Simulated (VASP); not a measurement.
# BaSn5 (P6/mmm) in VASP: notebook

The runs below take BaSn5 through single point, with PBEsol.

Program: VASP 6.6.1. These are calculated values, not measurements. Logs are shortened: lines on timing, memory, paths and dates and some standing lists are left out, and cuts for length are marked.

**1. The cell of the first run**

It takes space group P6/mmm (No. 191, hexagonal). The conventional cell has a = 5.163 Å, b = 5.163 Å, c = 7.008 Å, α = 90.00°, β = 90.00°, γ = 120.00°. Ba (site symmetry 6/mmm) has 14 Sn at 3.50 to 3.63 Å within 4.6 Å. Within 3.8 Å of Sn (site symmetry 3m) lie 7 Sn at 2.86 to 3.31 Å and 3 Ba at 3.63 Å. Within 4.3 Å of Sn (site symmetry 6/mmm) lie 12 Sn at 3.31 Å and 2 Ba at 3.50 Å.

**2. Single point, PBEsol**

Contents of INCAR:

```
ALGO = Normal
EDIFF = 1E-6
ENCUT = 520
GGA = PS
ISIF = 2
ISMEAR = 1
LASPH = T
LCHARG = F
LREAL = F
LWAVE = F
NBANDS = 49
NELM = 60
PREC = Accurate
SIGMA = 0.1
```

Contents of KPOINTS:

```
k-points
0
Gamma
  6 6 4
```

Contents of POSCAR:

```
BaSn5
1.0
    5.1626076269      0.0000000000      0.0000000000
   -2.5813038135      4.4709493622      0.0000000000
    0.0000000000      0.0000000000      7.0079855543
Ba Sn
1 5
Direct
    0.0000000000      0.0000000000      0.5000000000
    0.6666666667      0.3333333333      0.7959949600
    0.0000000000      0.0000000000      0.0000000000
    0.6666666667      0.3333333333      0.2040050400
    0.3333333333      0.6666666667      0.2040050400
    0.3333333333      0.6666666667      0.7959949600
```

Potentials or basis: VASP PAW PBE potentials, release 64 (Ba_sv, Sn_d).

The run is started by

```console
cat potpaw_PBE.64/Ba_sv/POTCAR potpaw_PBE.64/Sn_d/POTCAR > POTCAR
mpirun -np 1 vasp_std > vasp.out
```

OUTCAR:

```text
EDIFF = 1E-6
   ENCUT = 520
   GGA = PS
   ISIF = 2
   ISMEAR = 1
   LASPH = T
   LREAL = F
   NELM = 60
   PREC = Accurate

 ion  position               nearest neighbor table
   1  0.000  0.000  0.500-   3 3.50   3 3.50   4 3.63   5 3.63   6 3.63   2 3.63   2 3.63   4 3.63
                             5 3.63   6 3.63   2 3.63   4 3.63   5 3.63   6 3.63
   2  0.667  0.333  0.796-   4 2.86   6 2.98   6 2.98   6 2.98   3 3.31   3 3.31   3 3.31   1 3.63
                             1 3.63   1 3.63
   3  0.000  0.000  0.000-   2 3.31   4 3.31   5 3.31   6 3.31   2 3.31   4 3.31   5 3.31   6 3.31
                             2 3.31   4 3.31   5 3.31   6 3.31   1 3.50   1 3.50
   4  0.667  0.333  0.204-   2 2.86   5 2.98   5 2.98   5 2.98   3 3.31   3 3.31   3 3.31   1 3.63
                             1 3.63   1 3.63
   5  0.333  0.667  0.204-   6 2.86   4 2.98   4 2.98   4 2.98   3 3.31   3 3.31   3 3.31   1 3.63
                             1 3.63   1 3.63
   6  0.333  0.667  0.796-   5 2.86   2 2.98   2 2.98   2 2.98   3 3.31   3 3.31   3 3.31   1 3.63
                             1 3.63   1 3.63

  LATTYP: Found a hexagonal cell.
 ALAT       =     5.1626076269
 C/A-ratio  =     1.3574507421

  Lattice vectors:

 A1 = (   5.1626076269,   0.0000000000,   0.0000000000)
 A2 = (  -2.5813038135,   4.4709493622,   0.0000000000)
 A3 = (   0.0000000000,   0.0000000000,   7.0079855543)

Analysis of symmetry for initial positions (statically):
=====================================================================
 Subroutine PRICEL returns:
 Original cell was already a primitive cell.

 Routine SETGRP: Setting up the symmetry group for a
 hexagonal supercell.

 Subroutine GETGRP returns: Found 24 space group operations
 (whereof 24 operations were pure point group operations)
 out of a pool of 24 trial point group operations.

The static configuration has the point symmetry D_6h.

Analysis of symmetry for dynamics (positions and initial velocities):
=====================================================================
 Subroutine PRICEL returns:
 Original cell was already a primitive cell.

 Routine SETGRP: Setting up the symmetry group for a
 hexagonal supercell.

 Subroutine GETGRP returns: Found 24 space group operations
 (whereof 24 operations were pure point group operations)
 out of a pool of 24 trial point group operations.

The dynamic configuration has the point symmetry D_6h.

 Subroutine INISYM returns: Found 24 space group operations
 (whereof 24 operations are pure point group operations),
 and found     1 'primitive' translations

[... 104 lines left out ...]
   ISIF   =      2    stress and relaxation
   ISYM   =      2    0-nonsym 1-usesym 2-fastsym
   POTIM  = 0.5000    time-step for ionic-motion
   TEBEG  =    0.0;   TEEND  =   0.0 temperature during run
   PSTRESS=    0.0 pullay stress
   NELECT =      80.0000    total number of electrons
   NUPDOWN=      -1.0000    fix difference up-down
   EMIN   =  10.00;   EMAX   =-10.00  energy-range for DOS
   EFERMI =   0.00;   METHOD = LEGACY
   ISMEAR =     1;   SIGMA  =   0.10  broadening in eV -4-tet -1-fermi 0-gaus
   EFERMI_NEDOS =   21; number of points for ismear=-14 and -15
   IALGO  =     38    algorithm
   IMIX   =      4    mixing-type and parameters
     AMIX     =   0.40;   BMIX     =  1.00
     AMIX_MAG =   1.60;   BMIX_MAG =  1.00
  volume/ion in A,a.u.               =      26.96       181.93
  Fermi-wavevector in a.u.,A,eV,Ry     =   1.294645  2.446525 22.804813  1.676106
  Thomas-Fermi vector in A             =   2.426215
   LORBIT       =      0    0 simple, 1 ext, 2 COOP (PROOUT), +10 PAW based schemes
   GGA     = PS    functional components
   LHFCALC =     F    Hartree Fock is set to
   AEXX    =    0.0000 exact exchange contribution
   IVDW    =     0    specifies the selected vdW correction
   LEPSILON=     F    determine dielectric tensor
   LRPA    =     F    only Hartree local field effects (RPA)
 non-spin polarized calculation
 Methfessel and Paxton  Order N= 1 SIGMA  =   0.10
  energy-cutoff  :      520.00
  volume of cell :      161.76
 maximum number of plane-waves:      4407
 NGX is ok and might be reduce to    40
   NGX = 19   NGY = 19   NGZ = 27

 number of electron      79.9999981 magnetization

 Free energy of the ion-electron system (eV)
  ---------------------------------------------------
  ext. energy  EPLUGINS =         0.00000000
  ---------------------------------------------------
  free energy    TOTEN  =       -25.23606839 eV

  energy without entropy =      -25.23581357  energy(sigma->0) =      -25.23598345

 E-fermi :   7.6987     XC(G=0): -10.5100

 val. band max:        7.6827202273   @ k =   0.1667   0.0000   0.5000
 cond. band min:       7.7028494886   @ k =   0.3333   0.0000   0.5000
 fundamental gap:      0.0201292613
 Fermi energy:         7.6987063319

 k-point     1 :       0.0000    0.0000    0.0000
  band No.  band energies     occupation
      1     -20.2547      2.00000
      2     -13.8384      2.00000
      3     -13.7396      2.00000
      4     -13.7396      2.00000
      5     -13.6922      2.00000
      6     -13.6922      2.00000
[... 1081 lines left out ...]
     48      12.4947      0.00000
     49      12.6446      0.00000

------------------------ aborting loop because EDIFF is reached ----------------------------------------

  FORCE on cell =-STRESS in cart. coord.  units (eV):
  Direction    XX          YY          ZZ          XY          YZ          ZX
  --------------------------------------------------------------------------------------
  -------------------------------------------------------------------------------------
  Total        6.5770435      6.5770436      3.1639570     -0.0000000     -0.0000000     -0.0000000
  in kB       65.1447214     65.1447216     31.3385641     -0.0000000     -0.0000000     -0.0000000
  external PRESSURE =      53.8760023 kB  Pullay stress =       0.0000000 kB

 VOLUME and BASIS-vectors are now :
 -----------------------------------------------------------------------------
  energy-cutoff  :      520.00
  volume of cell :      161.76
      direct lattice vectors                 reciprocal lattice vectors
     5.162607627  0.000000000  0.000000000     0.193700562  0.111833072  0.000000000
    -2.581303813  4.470949362  0.000000000     0.000000000  0.223666143  0.000000000
     0.000000000  0.000000000  7.007985554     0.000000000  0.000000000  0.142694358

 POSITION                                       TOTAL-FORCE (eV/Angst)
 -----------------------------------------------------------------------------------
      0.00000      0.00000      3.50399        -0.000000      0.000000     -0.000000
      2.58130      1.49032      5.57832        -0.000000     -0.000000     -0.327920
      0.00000      0.00000      0.00000        -0.000000      0.000000     -0.000000
      2.58130      1.49032      1.42966        -0.000000      0.000000      0.327920
     -0.00000      2.98063      1.42966         0.000000      0.000000      0.327920
     -0.00000      2.98063      5.57832         0.000000     -0.000000     -0.327920
 -----------------------------------------------------------------------------------
    total drift:                                0.000000     -0.000000     -0.000000

  FREE ENERGIE OF THE ION-ELECTRON SYSTEM (eV)
  ---------------------------------------------------
  free  energy   TOTEN  =       -25.2360683943 eV

  energy  without entropy=      -25.2358135664  energy(sigma->0) =      -25.23598345
```

Run time: 2.6 min. Hardware: 1 thread of Intel Xeon Platinum 8488C (Sapphire Rapids), shared host; peak memory 0.35 GiB.

What came out:

```
Free energy            : -25.2361 eV
Pressure               : 5.4 GPa
Largest force          : 0.328 eV/Å
Band gap on the k mesh : zero (bands 40 and 41 overlap by 3.00 eV)
```

Forces in eV/Å, atoms in the order of the input:
```
Ba   0.000  0.000  0.000
Sn   0.000  0.000 -0.328
Sn   0.000  0.000  0.000
Sn   0.000  0.000  0.328
Sn   0.000  0.000  0.328
Sn   0.000  0.000 -0.328
```

Levels at points of the mesh, in eV from the Fermi level:
```
           k point  band 38  band 39  band 40  band 41  band 42  band 43
(0.00, 0.00, 0.00)    -1.92    -1.92    -0.93    -0.93     0.25     0.40
(0.50, 0.00, 0.00)    -2.39    -1.06     0.80     2.17     2.31     2.33
(0.00, 0.00, 0.50)    -2.23    -1.89    -1.78    -1.78    -1.69     1.20
(0.50, 0.00, 0.50)    -1.98    -0.44     0.92     1.25     1.85     2.12
```

Caveat: the cell stands under pressure; the PAW data sets were made with another functional, which shifts forces and pressure a little; spin-orbit coupling is left out, which moves the levels of the heavy elements.

**3. Single point, PBEsol**

This run uses another cell than the first one, of 28.18 Å³/atom.

Contents of INCAR:

```
SYSTEM = BaSn5
ALGO     = Normal         ! electronic algorithm
EDIFF    = 1E-6           ! SCF threshold, eV
ENCUT    = 520            ! plane-wave cutoff, eV
GGA      = PS             ! functional
ISIF     = 2              ! what is computed and relaxed
ISMEAR   = 1              ! smearing method
LASPH    = .TRUE.         ! aspherical terms in the spheres
LCHARG   = .FALSE.        ! write CHGCAR
LREAL    = .FALSE.        ! projectors in reciprocal space
LWAVE    = .FALSE.        ! write WAVECAR
NBANDS   = 49             ! bands
NELM     = 100            ! most SCF steps
PREC     = Accurate       ! precision mode
SIGMA    = 0.1            ! smearing width, eV
```

Contents of KPOINTS:

```
k-points
0
G
  6 6 4
  0 0 0
```

POSCAR: that of step 2 with these lines changed.

```diff
@@ -2,5 +2,5 @@
 1.0
-    5.1626076269      0.0000000000      0.0000000000
-   -2.5813038135      4.4709493622      0.0000000000
-    0.0000000000      0.0000000000      7.0079855543
+    5.2396728338      0.0000000000      0.0000000000
+   -2.6198364169      4.5376897893      0.0000000000
+    0.0000000000      0.0000000000      7.1125977766
 Ba Sn
```

Potentials or basis: VASP PAW PBE potentials, release 64 (Ba_sv, Sn_d).

The run is started by

```console
cat potpaw_PBE.64/Ba_sv/POTCAR potpaw_PBE.64/Sn_d/POTCAR > POTCAR
mpirun -np 1 vasp_std > vasp.out
```

OUTCAR:

```text
SYSTEM = BaSn5
   EDIFF = 1E-6
   ENCUT = 520
   GGA = PS
   ISIF = 2
   ISMEAR = 1
   LASPH = .TRUE.
   LREAL = .FALSE.
   NELM = 100
   PREC = Accurate

 ion  position               nearest neighbor table
   1  0.000  0.000  0.500-   3 3.56   3 3.56   4 3.69   5 3.69   6 3.69   2 3.69   2 3.69   4 3.69
                             5 3.69   6 3.69   2 3.69   4 3.69   5 3.69   6 3.69
   2  0.667  0.333  0.796-   4 2.90   6 3.03   6 3.03   6 3.03   3 3.36   3 3.36   3 3.36   1 3.69
[... 1303 lines left out ...]
  -------------------------------------------------------------------------------------
  Total        3.5628674      3.5628674      0.7303123      0.0000000      0.0000000      0.0000000
  in kB       33.7553810     33.7553811      6.9191379      0.0000000      0.0000000      0.0000000
  external PRESSURE =      24.8099667 kB  Pullay stress =       0.0000000 kB

 VOLUME and BASIS-vectors are now :
 -----------------------------------------------------------------------------
  energy-cutoff  :      520.00
  volume of cell :      169.11
      direct lattice vectors                 reciprocal lattice vectors
     5.239672834  0.000000000  0.000000000     0.190851611  0.110188229  0.000000000
    -2.619836417  4.537689789  0.000000000     0.000000000  0.220376457  0.000000000
     0.000000000  0.000000000  7.112597777     0.000000000  0.000000000  0.140595607

 POSITION                                       TOTAL-FORCE (eV/Angst)
 -----------------------------------------------------------------------------------
      0.00000      0.00000      3.55630         0.000000      0.000000     -0.000000
      2.61984      1.51256      5.66159        -0.000000      0.000000     -0.164954
      0.00000      0.00000      0.00000         0.000000      0.000000     -0.000000
      2.61984      1.51256      1.45101        -0.000000     -0.000000      0.164954
     -0.00000      3.02513      1.45101         0.000000      0.000000      0.164954
     -0.00000      3.02513      5.66159         0.000000      0.000000     -0.164954
 -----------------------------------------------------------------------------------
    total drift:                                0.000000     -0.000000     -0.000000

  FREE ENERGIE OF THE ION-ELECTRON SYSTEM (eV)
  ---------------------------------------------------
  free  energy   TOTEN  =       -25.4169914319 eV

  energy  without entropy=      -25.4152802987  energy(sigma->0) =      -25.41642105
```

OSZICAR:

```text
N       E                     dE             d eps       ncg     rms          rms(c)
DAV:   1     0.921873671957E+03    0.92187E+03   -0.38042E+04  2148   0.241E+03
DAV:   2     0.124842222192E+03   -0.79703E+03   -0.77463E+03  2058   0.656E+02
DAV:   3    -0.161864665360E+02   -0.14103E+03   -0.13586E+03  2448   0.225E+02
DAV:   4    -0.252003691751E+02   -0.90139E+01   -0.88832E+01  2593   0.595E+01
DAV:   5    -0.256262066620E+02   -0.42584E+00   -0.42463E+00  3082   0.112E+01    0.576E+00
DAV:   6    -0.254690072376E+02    0.15720E+00   -0.29140E-01  2780   0.470E+00    0.312E+00
DAV:   7    -0.254193975811E+02    0.49610E-01   -0.14537E-01  2627   0.319E+00    0.444E-01
DAV:   8    -0.254169511173E+02    0.24465E-02   -0.14253E-02  2651   0.118E+00    0.149E-01
DAV:   9    -0.254169747086E+02   -0.23591E-04   -0.22039E-03  2635   0.473E-01    0.405E-02
DAV:  10    -0.254169886138E+02   -0.13905E-04   -0.20010E-04  2883   0.138E-01    0.223E-02
DAV:  11    -0.254169905664E+02   -0.19526E-05   -0.18206E-05  2714   0.294E-02    0.542E-03
DAV:  12    -0.254169914319E+02   -0.86549E-06   -0.13403E-06  1545   0.120E-02
   1 F= -.25416991E+02 E0= -.25416421E+02  d E =-.171113E-02
```

stdout:

```text
POSCAR found type information on POSCAR BaSn
 POSCAR found :  2 types and       6 ions
 scaLAPACK will be used
 -----------------------------------------------------------------------------
|                                                                             |
|                                                                             |
|     You enforced a specific xc type in the INCAR file but a different       |
|     I HOPE YOU KNOW WHAT YOU ARE DOING!                                     |
|                                                                             |
 -----------------------------------------------------------------------------

 LDA part: xc-table for (Slater+PW92), standard interpolation
 POSCAR, INCAR and KPOINTS ok, starting setup
 FFT: planning ... GRIDC
 FFT: planning ... GRID_SOFT
 FFT: planning ... GRID
 WAVECAR not read
 entering main loop
```

It took 2.7 min on 1 thread of Intel Xeon Platinum 8488C (Sapphire Rapids), shared host; peak memory 0.36 GiB.

Results:

- Free energy: -25.4170 eV
- Pressure: 2.5 GPa
- Largest force: 0.165 eV/Å
- Band gap on the k mesh: zero (bands 40 and 41 overlap by 2.78 eV)

Forces on the atoms (eV/Å):
```
Ba   0.000  0.000  0.000
Sn   0.000  0.000 -0.165
Sn   0.000  0.000  0.000
Sn   0.000  0.000  0.165
Sn   0.000  0.000  0.165
Sn   0.000  0.000 -0.165
```

Caveat: the PAW data sets were made with another functional, which shifts forces and pressure a little; spin-orbit coupling is left out, which moves the levels of the heavy elements.

**4. Single point, PBEsol**

This run uses another cell than the first one, of 29.41 Å³/atom.

Contents of INCAR:

```
SYSTEM = BaSn5
PREC = Accurate
ENCUT = 520
EDIFF = 1E-6
ISMEAR = 1
SIGMA = 0.1
LREAL = .FALSE.
LASPH = .TRUE.
NELM = 100
ALGO = Normal
ISIF = 2
LWAVE = .FALSE.
LCHARG = .FALSE.
GGA = PS
NBANDS = 49
```

Contents of KPOINTS:

```
Automatic mesh
0
G
  6 6 4
  0 0 0
```

POSCAR: that of step 3 with these lines changed.

```diff
@@ -2,5 +2,5 @@
 1.0
-    5.2396728338      0.0000000000      0.0000000000
-   -2.6198364169      4.5376897893      0.0000000000
-    0.0000000000      0.0000000000      7.1125977766
+    5.3145354172      0.0000000000      0.0000000000
+   -2.6572677086      4.6025226884      0.0000000000
+    0.0000000000      0.0000000000      7.2142200460
 Ba Sn
```

The run is started by

```console
cat potpaw_PBE.64/Ba_sv/POTCAR potpaw_PBE.64/Sn_d/POTCAR > POTCAR
mpirun -np 1 vasp_std > vasp.out
```

Run time: 2.7 min. Hardware: 1 thread of Intel Xeon Platinum 8488C (Sapphire Rapids), shared host; peak memory 0.36 GiB.

The run converged. Its results:

```yaml
Free_energy: -25.4795 eV
Pressure: 0.2 GPa
Largest_force: 0.034 eV/Å
Band_gap_on_the_k_mesh: zero (bands 40 and 41 overlap by 2.57 eV)
```

Forces in eV/Å, atoms in the order of the input:
```
Ba   0.000  0.000  0.000
Sn   0.000  0.000 -0.034
Sn   0.000  0.000  0.000
Sn   0.000  0.000  0.034
Sn   0.000  0.000  0.034
Sn   0.000  0.000 -0.034
```

Stress tensor (GPa, compression positive):
```
 0.91  0.00  0.00
 0.00  0.91  0.00
 0.00  0.00 -1.20
```

Levels at points of the mesh, in eV from the Fermi level:
```
           k point  band 36  band 37  band 38  band 39  band 40  band 41  band 42  band 43  band 44  band 45
(0.00, 0.00, 0.00)    -2.69    -2.69    -1.70    -1.70    -0.81    -0.81     0.27     0.52     0.52     0.61
(0.50, 0.00, 0.00)    -2.75    -2.18    -2.13    -1.11     0.61     2.06     2.07     2.27     2.61     3.03
(0.00, 0.00, 0.50)    -2.35    -1.97    -1.97    -1.64    -1.64    -1.57    -1.57     0.97     1.84     1.91
(0.50, 0.00, 0.50)    -2.18    -1.96    -1.82    -0.42     0.88     1.07     1.53     1.86     2.13     2.27
```

Caveat: the PAW data sets were made with another functional, which shifts forces and pressure a little; spin-orbit coupling is left out, which moves the levels of the heavy elements.

(Part 1 of 2 ends here.)
